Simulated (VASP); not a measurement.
# Shielding tensors and field gradients of BaF2 (Frankdicksonite), part 3 of 3

What are the shielding tensors of BaF2 (Frankdicksonite)? The cell is of the fluorite type, one of the forms listed for this formula. The start is a cell from a database of measured crystal structures.

VASP 6.6.1, plane waves and PAW; the level of theory is named at each step.

So far. Step 2 (Ground state): The cell has a gap of 6.76 eV on this mesh and a pressure of +2.4 GPa, which holds the misfit of the given cell and coordinates with this functional, and any error of cutoff, mesh and data sets. Spin-orbit coupling is left out, which can shift or reorder these edges.

## (4) Another functional, PAW release LDA 64

This step: chemical shifts by linear response (GIPAW), LDA; plane waves and PAW (Ba_sv, F) (VASP 6.6.1).

The functional is changed, to see how much the shieldings depend on it.

INCAR reads:

```
SYSTEM = BaF2
PREC = Accurate
ENCUT = 560
EDIFF = 1E-09
NELM = 100
ISMEAR = 0
SIGMA = 0.01
LREAL = .FALSE.
ALGO = Normal
GGA = CA
NBANDS = 18
LWAVE = .FALSE.
LCHARG = .FALSE.
KPAR = 2
LCHIMAG = .TRUE.
LEFG = .TRUE.
DQ = 0.001
ICHIBARE = 1
LNMR_SYM_RED = .TRUE.
```

POSCAR reads:

```
BaF2
1.0
    0.0000000000      3.1000500000      3.1000500000
    3.1000500000      0.0000000000      3.1000500000
    3.1000500000      3.1000500000      0.0000000000
Ba F
1 2
Direct
    0.0000000000      0.0000000000      0.0000000000
    0.7500000000      0.7500000000      0.7500000000
    0.2500000000      0.2500000000      0.2500000000
```

KPOINTS reads:

```
Automatic mesh
0
Gamma
6 6 6
0 0 0
```

PAW data sets: Ba_sv and F (LDA family, release 64).

Launch:

```
> mpirun -np 2 vasp_std
```

The log of the run:

```text
[banner, memory and clock lines left out]
running    2 mpi-ranks, on    1 nodes
 distrk:  each k-point on    1 cores,    2 groups
 distr:  one band on    1 cores,    1 groups

 POSCAR found type information on POSCAR BaF
 POSCAR found :  2 types and       3 ions
 LDA part: xc-table for (Slater(with rela. corr.)+CA(PZ))
 , standard interpolation
 POSCAR, INCAR and KPOINTS ok, starting setup
 FFT: planning ... GRIDC
 FFT: planning ... GRID_SOFT
 FFT: planning ... GRID
 WAVECAR not read
 entering main loop
       N       E                     dE             d eps       ncg     rms          rms(c)
DAV:   1     0.153978903492E+03    0.15398E+03   -0.13666E+04   576   0.133E+03
DAV:   2    -0.129687652922E+02   -0.16695E+03   -0.15729E+03   742   0.275E+02
DAV:   3    -0.201879906276E+02   -0.72192E+01   -0.71987E+01   704   0.608E+01
DAV:   4    -0.203270608566E+02   -0.13907E+00   -0.13896E+00   786   0.735E+00
DAV:   5    -0.203310332633E+02   -0.39724E-02   -0.39721E-02   732   0.930E-01    0.827E+00
DAV:   6    -0.186834930211E+02    0.16475E+01   -0.75906E+00   594   0.211E+01    0.439E+00
DAV:   7    -0.186273301768E+02    0.56163E-01   -0.29975E-01   626   0.420E+00    0.216E+00
DAV:   8    -0.185944986806E+02    0.32831E-01   -0.52169E-02   694   0.226E+00    0.279E-01
DAV:   9    -0.185959542584E+02   -0.14556E-02   -0.78639E-03   806   0.531E-01    0.126E-01
DAV:  10    -0.185968735396E+02   -0.91928E-03   -0.13709E-03   602   0.267E-01    0.430E-02
DAV:  11    -0.185968341942E+02    0.39345E-04   -0.15794E-04   666   0.948E-02    0.168E-02
DAV:  12    -0.185968405855E+02   -0.63914E-05   -0.12429E-05   622   0.255E-02    0.630E-03
DAV:  13    -0.185968393302E+02    0.12553E-05   -0.58830E-06   776   0.156E-02    0.311E-03
DAV:  14    -0.185968392797E+02    0.50527E-07   -0.58285E-07   656   0.584E-03    0.507E-04
DAV:  15    -0.185968392770E+02    0.26685E-08   -0.21838E-08   668   0.120E-03    0.194E-04
DAV:  16    -0.185968392770E+02   -0.26603E-10   -0.96671E-10   588   0.237E-04
ion   1
     0.0000000     0.0000000    -0.0000000     0.0000000    -0.0000000     0.0000000
     0.0000600     0.0000000    -0.0000000     0.0000000    -0.0000000     0.0000000
     0.0000826     0.0000000    -0.0000000     0.0000000    -0.0000000     0.0000000
     0.0001137     0.0000000    -0.0000000     0.0000000    -0.0000000     0.0000000
     0.0001566     0.0000000    -0.0000000     0.0000000    -0.0000000     0.0000000

     0.0000000     0.0000000    -0.0000000     0.0000000    -0.0000000     0.0000000
     0.0000600     0.0000000    -0.0000000     0.0000000    -0.0000000     0.0000000
     0.0000826     0.0000000    -0.0000000     0.0000000    -0.0000000     0.0000000
     0.0001137     0.0000000    -0.0000000     0.0000000    -0.0000000     0.0000000
     0.0001566     0.0000000    -0.0000000     0.0000000    -0.0000000     0.0000000

ion   2
     0.0000000    -0.0000000    -0.0000000     0.0000000    -0.0000000    -0.0000000
     0.0000310    -0.0000000    -0.0000000     0.0000000    -0.0000000    -0.0000000
     0.0000427    -0.0000000    -0.0000000     0.0000000    -0.0000000    -0.0000000
     0.0000588    -0.0000000    -0.0000000     0.0000000    -0.0000000    -0.0000000
     0.0000810    -0.0000000    -0.0000000     0.0000000    -0.0000000    -0.0000000

     0.0000000    -0.0000000    -0.0000000     0.0000000    -0.0000000    -0.0000000
     0.0000310    -0.0000000    -0.0000000     0.0000000    -0.0000000    -0.0000000
     0.0000427    -0.0000000    -0.0000000     0.0000000    -0.0000000    -0.0000000
     0.0000588    -0.0000000    -0.0000000     0.0000000    -0.0000000    -0.0000000
     0.0000810    -0.0000000    -0.0000000     0.0000000    -0.0000000    -0.0000000

ion   3
     0.0000000     0.0000000     0.0000000     0.0000000     0.0000000     0.0000000
     0.0000310     0.0000000     0.0000000     0.0000000     0.0000000     0.0000000
     0.0000427     0.0000000     0.0000000     0.0000000     0.0000000     0.0000000
     0.0000588     0.0000000     0.0000000     0.0000000     0.0000000     0.0000000
     0.0000810     0.0000000     0.0000000     0.0000000     0.0000000     0.0000000

     0.0000000     0.0000000     0.0000000     0.0000000     0.0000000     0.0000000
     0.0000310     0.0000000     0.0000000     0.0000000     0.0000000     0.0000000
     0.0000427     0.0000000     0.0000000     0.0000000     0.0000000     0.0000000
     0.0000588     0.0000000     0.0000000     0.0000000     0.0000000     0.0000000
     0.0000810     0.0000000     0.0000000     0.0000000     0.0000000     0.0000000

   1 F= -.18596839E+02 E0= -.18596839E+02  d E =-.287119E-26
DAV:   1    -0.234297274605E+03   -0.23430E+03    0.00000E+00     0   0.000E+00
DAV:   2    -0.234297274605E+03    0.00000E+00    0.00000E+00     0   0.000E+00
BDIR= 1  IDIR= 2  IQ= -1
DAV:   1    -0.468593673109E+03   -0.46859E+03   -0.20620E-02   598   0.100E+00
DAV:   2    -0.468593822601E+03   -0.14949E-03   -0.14949E-03   700   0.237E-01
DAV:   3    -0.468593824527E+03   -0.19261E-05   -0.19260E-05   842   0.163E-02
DAV:   4    -0.468593824532E+03   -0.44304E-08   -0.45243E-08   718   0.861E-04
DAV:   5    -0.468593824532E+03   -0.96520E-10   -0.63823E-10   550   0.609E-05
       N       E                     dE             d eps       ncg     rms
RMM:   1    -0.814403629107E+02   -0.81440E+02   -0.10144E+02   926   0.563E+01
RMM:   2    -0.839645152091E+02   -0.25242E+01   -0.71795E+00  1119   0.823E+00
RMM:   3    -0.840946580631E+02   -0.13014E+00   -0.15300E-01  1095   0.130E+00
RMM:   4    -0.841009002436E+02   -0.62422E-02   -0.16651E-02  1147   0.310E-01
RMM:   5    -0.841011944589E+02   -0.29422E-03   -0.34573E-04  1136   0.523E-02
RMM:   6    -0.841012035522E+02   -0.90934E-05   -0.20257E-05  1107   0.120E-02
RMM:   7    -0.841012040193E+02   -0.46713E-06   -0.73919E-07  1032   0.260E-03
RMM:   8    -0.841012040423E+02   -0.22912E-07   -0.53549E-08   992   0.689E-04
RMM:   9    -0.841012040439E+02   -0.15978E-08   -0.24431E-09   805   0.170E-04
RMM:  10    -0.841012040439E+02   -0.90296E-10   -0.20595E-10   594   0.676E-05
BDIR= 1  IDIR= 2  IQ=  0
DAV:   1    -0.468594462685E+03   -0.46859E+03   -0.90489E-11   324   0.647E-05
DAV:   2    -0.468594462685E+03    0.49226E-10   -0.20287E-11   312   0.251E-05
       N       E                     dE             d eps       ncg     rms
RMM:   1    -0.814246995671E+02   -0.81425E+02   -0.10136E+02   926   0.563E+01
RMM:   2    -0.839469466372E+02   -0.25222E+01   -0.71841E+00  1120   0.823E+00
RMM:   3    -0.840769724952E+02   -0.13003E+00   -0.15259E-01  1083   0.130E+00
RMM:   4    -0.840832038998E+02   -0.62314E-02   -0.16637E-02  1126   0.309E-01
[...]
RLQ:   9    -0.124651000266E+01   -0.71144E-10   -0.12513E-10   484   0.624E-05
BDIR= 3  IDIR= 1  IQ= -1
DAV:   1    -0.468595957511E+03   -0.46860E+03   -0.20894E-02   596   0.100E+00
DAV:   2    -0.468596122002E+03   -0.16449E-03   -0.16449E-03   702   0.240E-01
DAV:   3    -0.468596125305E+03   -0.33030E-05   -0.33030E-05   824   0.192E-02
DAV:   4    -0.468596125354E+03   -0.49061E-07   -0.49034E-07   736   0.140E-03
DAV:   5    -0.468596125354E+03   -0.19554E-09   -0.19712E-09   584   0.103E-04
       N       E                     dE             d eps       ncg     rms
RMM:   1    -0.797877903049E+02   -0.79788E+02   -0.92547E+01   968   0.561E+01
RMM:   2    -0.822868606791E+02   -0.24991E+01   -0.86641E+00  1128   0.864E+00
RMM:   3    -0.824281685577E+02   -0.14131E+00   -0.17196E-01  1119   0.138E+00
RMM:   4    -0.824360031788E+02   -0.78346E-02   -0.21937E-02  1170   0.340E-01
RMM:   5    -0.824363035216E+02   -0.30034E-03   -0.26872E-04  1138   0.514E-02
RMM:   6    -0.824363126218E+02   -0.91002E-05   -0.25895E-05  1139   0.126E-02
RMM:   7    -0.824363130979E+02   -0.47608E-06   -0.64929E-07  1088   0.251E-03
RMM:   8    -0.824363131157E+02   -0.17803E-07   -0.39507E-08  1045   0.612E-04
RMM:   9    -0.824363131169E+02   -0.11755E-08   -0.23194E-09   813   0.159E-04
RMM:  10    -0.824363131170E+02   -0.75602E-10   -0.12999E-10   606   0.656E-05
BDIR= 3  IDIR= 1  IQ=  0
DAV:   1    -0.468594462685E+03   -0.46859E+03   -0.90601E-11   324   0.647E-05
DAV:   2    -0.468594462685E+03    0.37346E-10   -0.21277E-11   312   0.251E-05
       N       E                     dE             d eps       ncg     rms
RMM:   1    -0.797801527213E+02   -0.79780E+02   -0.92508E+01   967   0.561E+01
RMM:   2    -0.822781104429E+02   -0.24980E+01   -0.86656E+00  1128   0.864E+00
RMM:   3    -0.824195613711E+02   -0.14145E+00   -0.17210E-01  1104   0.138E+00
RMM:   4    -0.824274006597E+02   -0.78393E-02   -0.21945E-02  1143   0.340E-01
RMM:   5    -0.824277009817E+02   -0.30032E-03   -0.26923E-04  1100   0.514E-02
RMM:   6    -0.824277100973E+02   -0.91156E-05   -0.25943E-05  1077   0.125E-02
RMM:   7    -0.824277105729E+02   -0.47560E-06   -0.64683E-07   993   0.249E-03
RMM:   8    -0.824277105902E+02   -0.17315E-07   -0.37243E-08   999   0.599E-04
RMM:   9    -0.824277105913E+02   -0.11063E-08   -0.21024E-09   767   0.153E-04
RMM:  10    -0.824277105914E+02   -0.60538E-10   -0.92333E-11   567   0.628E-05
BDIR= 3  IDIR= 1  IQ=  1
DAV:   1    -0.468592612617E+03   -0.46859E+03   -0.20896E-02   596   0.100E+00
DAV:   2    -0.468592777264E+03   -0.16465E-03   -0.16465E-03   702   0.240E-01
DAV:   3    -0.468592780572E+03   -0.33081E-05   -0.33080E-05   824   0.191E-02
DAV:   4    -0.468592780621E+03   -0.49193E-07   -0.49153E-07   734   0.141E-03
DAV:   5    -0.468592780622E+03   -0.19440E-09   -0.19896E-09   584   0.104E-04
       N       E                     dE             d eps       ncg     rms
RMM:   1    -0.797720326365E+02   -0.79772E+02   -0.92471E+01   968   0.561E+01
RMM:   2    -0.822687910283E+02   -0.24968E+01   -0.86666E+00  1128   0.864E+00
RMM:   3    -0.824103865951E+02   -0.14160E+00   -0.17225E-01  1119   0.138E+00
RMM:   4    -0.824182302108E+02   -0.78436E-02   -0.21952E-02  1170   0.340E-01
RMM:   5    -0.824185305983E+02   -0.30039E-03   -0.27002E-04  1138   0.515E-02
RMM:   6    -0.824185397533E+02   -0.91551E-05   -0.26081E-05  1139   0.126E-02
RMM:   7    -0.824185402336E+02   -0.48021E-06   -0.65441E-07  1086   0.251E-03
RMM:   8    -0.824185402516E+02   -0.18003E-07   -0.40303E-08  1050   0.614E-04
RMM:   9    -0.824185402527E+02   -0.11567E-08   -0.22510E-09   815   0.155E-04
RMM:  10    -0.824185402528E+02   -0.70344E-10   -0.12259E-10   604   0.640E-05
BDIR= 3  IDIR= 2  IQ= -1
DAV:   1    -0.468593673109E+03   -0.46859E+03   -0.20620E-02   598   0.100E+00
DAV:   2    -0.468593822601E+03   -0.14949E-03   -0.14949E-03   700   0.237E-01
DAV:   3    -0.468593824527E+03   -0.19259E-05   -0.19260E-05   842   0.163E-02
DAV:   4    -0.468593824532E+03   -0.46148E-08   -0.45244E-08   718   0.861E-04
DAV:   5    -0.468593824532E+03   -0.13330E-09   -0.63904E-10   550   0.609E-05
       N       E                     dE             d eps       ncg     rms
RMM:   1    -0.802221317803E+02   -0.80222E+02   -0.94795E+01   954   0.562E+01
RMM:   2    -0.827466444223E+02   -0.25245E+01   -0.85683E+00  1120   0.858E+00
RMM:   3    -0.828792647680E+02   -0.13262E+00   -0.15945E-01  1105   0.136E+00
RMM:   4    -0.828869183351E+02   -0.76536E-02   -0.21408E-02  1165   0.340E-01
RMM:   5    -0.828872296797E+02   -0.31134E-03   -0.30285E-04  1129   0.525E-02
RMM:   6    -0.828872395643E+02   -0.98846E-05   -0.26271E-05  1120   0.124E-02
RMM:   7    -0.828872401118E+02   -0.54750E-06   -0.87998E-07  1060   0.250E-03
RMM:   8    -0.828872401317E+02   -0.19919E-07   -0.40010E-08  1027   0.603E-04
RMM:   9    -0.828872401328E+02   -0.10792E-08   -0.20227E-09   811   0.152E-04
RMM:  10    -0.828872401328E+02   -0.54200E-10   -0.95013E-11   599   0.621E-05
BDIR= 3  IDIR= 2  IQ=  0
DAV:   1    -0.468594462685E+03   -0.46859E+03   -0.90739E-11   324   0.647E-05
DAV:   2    -0.468594462685E+03    0.45020E-10   -0.23659E-11   312   0.251E-05
       N       E                     dE             d eps       ncg     rms
RMM:   1    -0.802377031387E+02   -0.80238E+02   -0.94862E+01   953   0.562E+01
RMM:   2    -0.827570941609E+02   -0.25194E+01   -0.84946E+00  1119   0.858E+00
RMM:   3    -0.828961121511E+02   -0.13902E+00   -0.16200E-01  1093   0.138E+00
RMM:   4    -0.829043606348E+02   -0.82485E-02   -0.23367E-02  1129   0.352E-01
RMM:   5    -0.829046925472E+02   -0.33191E-03   -0.29728E-04  1097   0.524E-02
RMM:   6    -0.829047023514E+02   -0.98042E-05   -0.26180E-05  1055   0.124E-02
RMM:   7    -0.829047028945E+02   -0.54308E-06   -0.86849E-07   997   0.247E-03
RMM:   8    -0.829047029143E+02   -0.19805E-07   -0.39547E-08   976   0.602E-04
RMM:   9    -0.829047029154E+02   -0.10781E-08   -0.20024E-09   770   0.151E-04
RMM:  10    -0.829047029154E+02   -0.51273E-10   -0.81419E-11   564   0.613E-05
BDIR= 3  IDIR= 2  IQ=  1
DAV:   1    -0.468594892318E+03   -0.46859E+03   -0.20618E-02   598   0.100E+00
DAV:   2    -0.468595041704E+03   -0.14939E-03   -0.14939E-03   700   0.237E-01
DAV:   3    -0.468595043628E+03   -0.19237E-05   -0.19237E-05   844   0.164E-02
DAV:   4    -0.468595043632E+03   -0.44279E-08   -0.44088E-08   720   0.855E-04
DAV:   5    -0.468595043632E+03   -0.97771E-11   -0.62257E-10   554   0.602E-05
       N       E                     dE             d eps       ncg     rms
RMM:   1    -0.802526618006E+02   -0.80253E+02   -0.94929E+01   955   0.562E+01
RMM:   2    -0.827740885456E+02   -0.25214E+01   -0.84926E+00  1117   0.859E+00
RMM:   3    -0.829129752072E+02   -0.13889E+00   -0.16187E-01  1106   0.138E+00
RMM:   4    -0.829212114620E+02   -0.82363E-02   -0.23332E-02  1162   0.352E-01
RMM:   5    -0.829215427732E+02   -0.33131E-03   -0.29650E-04  1129   0.525E-02
RMM:   6    -0.829215525423E+02   -0.97691E-05   -0.26073E-05  1120   0.124E-02
RMM:   7    -0.829215530838E+02   -0.54144E-06   -0.86748E-07  1063   0.248E-03
RMM:   8    -0.829215531036E+02   -0.19842E-07   -0.39163E-08  1026   0.606E-04
RMM:   9    -0.829215531048E+02   -0.11531E-08   -0.22535E-09   809   0.158E-04
RMM:  10    -0.829215531048E+02   -0.61945E-10   -0.10117E-10   596   0.624E-05
       N       E                     dE             d eps       ncg     rms
RLQ:   1    -0.115842763617E+01   -0.11584E+01   -0.19953E+00   884   0.669E+00
RLQ:   2    -0.119656756642E+01   -0.38140E-01   -0.54570E-02   965   0.843E-01
RLQ:   3    -0.119906913673E+01   -0.25016E-02   -0.44188E-03   985   0.163E-01
RLQ:   4    -0.119919245681E+01   -0.12332E-03   -0.23910E-04   939   0.361E-02
RLQ:   5    -0.119919881349E+01   -0.63567E-05   -0.13251E-05   867   0.769E-03
RLQ:   6    -0.119919920428E+01   -0.39079E-06   -0.78678E-07   754   0.182E-03
RLQ:   7    -0.119919922673E+01   -0.22446E-07   -0.49431E-08   669   0.443E-04
RLQ:   8    -0.119919922784E+01   -0.11183E-08   -0.15612E-09   541   0.121E-04
RLQ:   9    -0.119919922789E+01   -0.49001E-10   -0.10762E-10   429   0.566E-05
```

Elapsed: 3.3 min, on 2 MPI ranks of Intel Xeon Platinum 8259CL at 2.50GHz (Skylake/Cascade Lake), shared host; peak memory 0.51 GiB; 6.6 min of CPU time.

OUTCAR, selected parts (step 4):

```text
The static configuration has the point symmetry O_h .

 Found     16 irreducible k-points:

   NELECT =      24.0000    total number of electrons

  Total       -1.2516655     -1.2516655     -1.2516655      0.0000000     -0.0000000      0.0000000
  in kB      -33.6560205    -33.6560205    -33.6560205      0.0000000     -0.0000000      0.0000000
  external PRESSURE =     -33.6560205 kB  Pullay stress =       0.0000000 kB

 POSITION                                       TOTAL-FORCE (eV/Angst)
 -----------------------------------------------------------------------------------
      0.00000      0.00000      0.00000         0.000000      0.000000      0.000000
      4.65008      4.65008      4.65008        -0.000000     -0.000000      0.000000
      1.55002      1.55002      1.55002         0.000000      0.000000     -0.000000
 -----------------------------------------------------------------------------------
    total drift:                                0.000000      0.000000      0.000000

  ORBITAL MAGNETIC SUSCEPTIBILITY, excluding core contribution
 -------------------------------------------------------------
  Approximate magnetic susceptibility, pGv (10^-6 cm^3/mole)
     1        -41.573345          0.000000         -0.000000
     2         -0.000000        -41.573345         -0.000000
     3         -0.000000          0.000000        -41.573345
 -------------------------------------------------------------
  Approximate magnetic susceptibility, vGv (10^-6 cm^3/mole)
     1        -37.603660         -0.000000          0.000000
     2          0.000000        -37.603660          0.000000
     3         -0.000000         -0.000000        -37.603660

  BDIR labels direction of applied magnetic field (i.e. B0)
  For BDIR==1, B0 along x-axis, etc.
  Induced field listed along cartesian directions for each BDIR
 ------------------------------------------------------------------------------------------
                 EXCLUDING G=0 CONTRIBUTION              INCLUDING G=0 CONTRIBUTION
 ------------------------------------------------------------------------------------------
  ion  BDIR            X           Y           Z                X           Y           Z
          (   iso_shield        span        skew ) (   iso_shield        span        skew )
 ------------------------------------------------------------------------------------------
    1     1    5129.2826      0.0000      0.0000        5141.5485      0.0000      0.0000
          2       0.0000   5129.2826      0.0000           0.0000   5141.5485      0.0000
          3       0.0000      0.0000   5129.2826           0.0000      0.0000   5141.5485
          (    5129.2826      0.0000      0.0000 ) (    5141.5485      0.0000      0.0000 )

    2     1     116.7959      0.0000      0.0000         129.0618      0.0000      0.0000
          2      -0.0000    116.7959      0.0000          -0.0000    129.0618      0.0000
          3       0.0000     -0.0000    116.7959           0.0000     -0.0000    129.0618
          (     116.7959      0.0000      0.0000 ) (     129.0618      0.0000      0.0000 )

    3     1     116.7959      0.0000      0.0000         129.0618      0.0000      0.0000
          2       0.0000    116.7959      0.0000           0.0000    129.0618      0.0000
          3       0.0000      0.0000    116.7959           0.0000      0.0000    129.0618
          (     116.7959      0.0000      0.0000 ) (     129.0618      0.0000      0.0000 )
 ------------------------------------------------------------------------------------------

[... 10 parts as in an earlier step ...]

[... 1 further part left out ...]
```

Numbers from this step:

| Item | Value |
| --- | --- |
| free energy (TOTEN) | -18.60 eV |
| Fermi energy | -2.406 eV |
| pressure | -3.366 GPa |
| gap on the k-mesh | 6.403 eV |
| least direct gap on the k-mesh | 6.474 eV |

Valence and core; the G = 0 term is that of a spherical sample. NMR shielding, by row:

```
atom  isotropic shielding (ppm)  span (ppm)  skew  isotropic shielding without the G = 0 term (ppm)
 Ba1                       5142           0     -                                              5129
  F2                      129.1           0     -                                             116.8
  F3                      129.1           0     -                                             116.8
```

Electric field gradients, by row:

```
atom  Vxx (V/Å²)  Vyy (V/Å²)  Vzz (V/Å²)  asymmetry
 Ba1           0           0           0          -
  F2       0.004       0.004      -0.007          -
  F3       0.004       0.004      -0.007          -
```

Against the first run the largest change is -94.9 ppm, on Ba1.

## (5) Summary

This step: chemical shifts by linear response (GIPAW), PBE, LDA; plane waves and PAW (VASP 6.6.1).

No new run; the numbers come from the runs before.

Isotropic shieldings. Cost is wall time times ranks on a shared host. Shieldings by setting:

```
               run  ENCUT (eV)  k mesh  Ba1 a (ppm)  F2 c (ppm)  cost (core minutes)
         first run         560   6x6x6         5236       154.7                  6.6
another functional         560   6x6x6         5142       129.1                  6.6
```

## (6) What came out

| Item | Value |
| --- | --- |
| Ba, isotropic shielding | 5236.5 ppm |
| F, isotropic shielding | 154.7 ppm |

At PBE the isotropic shieldings are Ba 5236.5 ppm; F 154.7 ppm. In the first run all tensors are isotropic to 0.5 ppm, as the cubic site symmetry asks. In the undistorted cell the field gradients vanish by symmetry; what its table shows is numerical noise. Against the first shielding run, the one with another functional moves the shieldings by at most 95 ppm. Shifts were not obtained, since a shift is the shielding of a reference compound, computed alike, less these values. The G = 0 term is the part set by the sample's shape, taken here for a sphere. Spin-orbit effects on the shifts of and near heavy atoms are left out. No finer mesh was run. The cell is of the fluorite type, one of the forms listed for this formula.

[Lines on the potential files, build, host, timing and source positions are cut from VASP's logs without a mark.]

[Logs are printed without paths, hosts, clocks, repeated set-up lines and the standing remarks that a program may print on its own settings, such as how far it seeks lower states.]

[Hosts, paths, dates, database ids (printed as entryN), source tags and the programs' standing remarks are cut or masked in the printed files.]
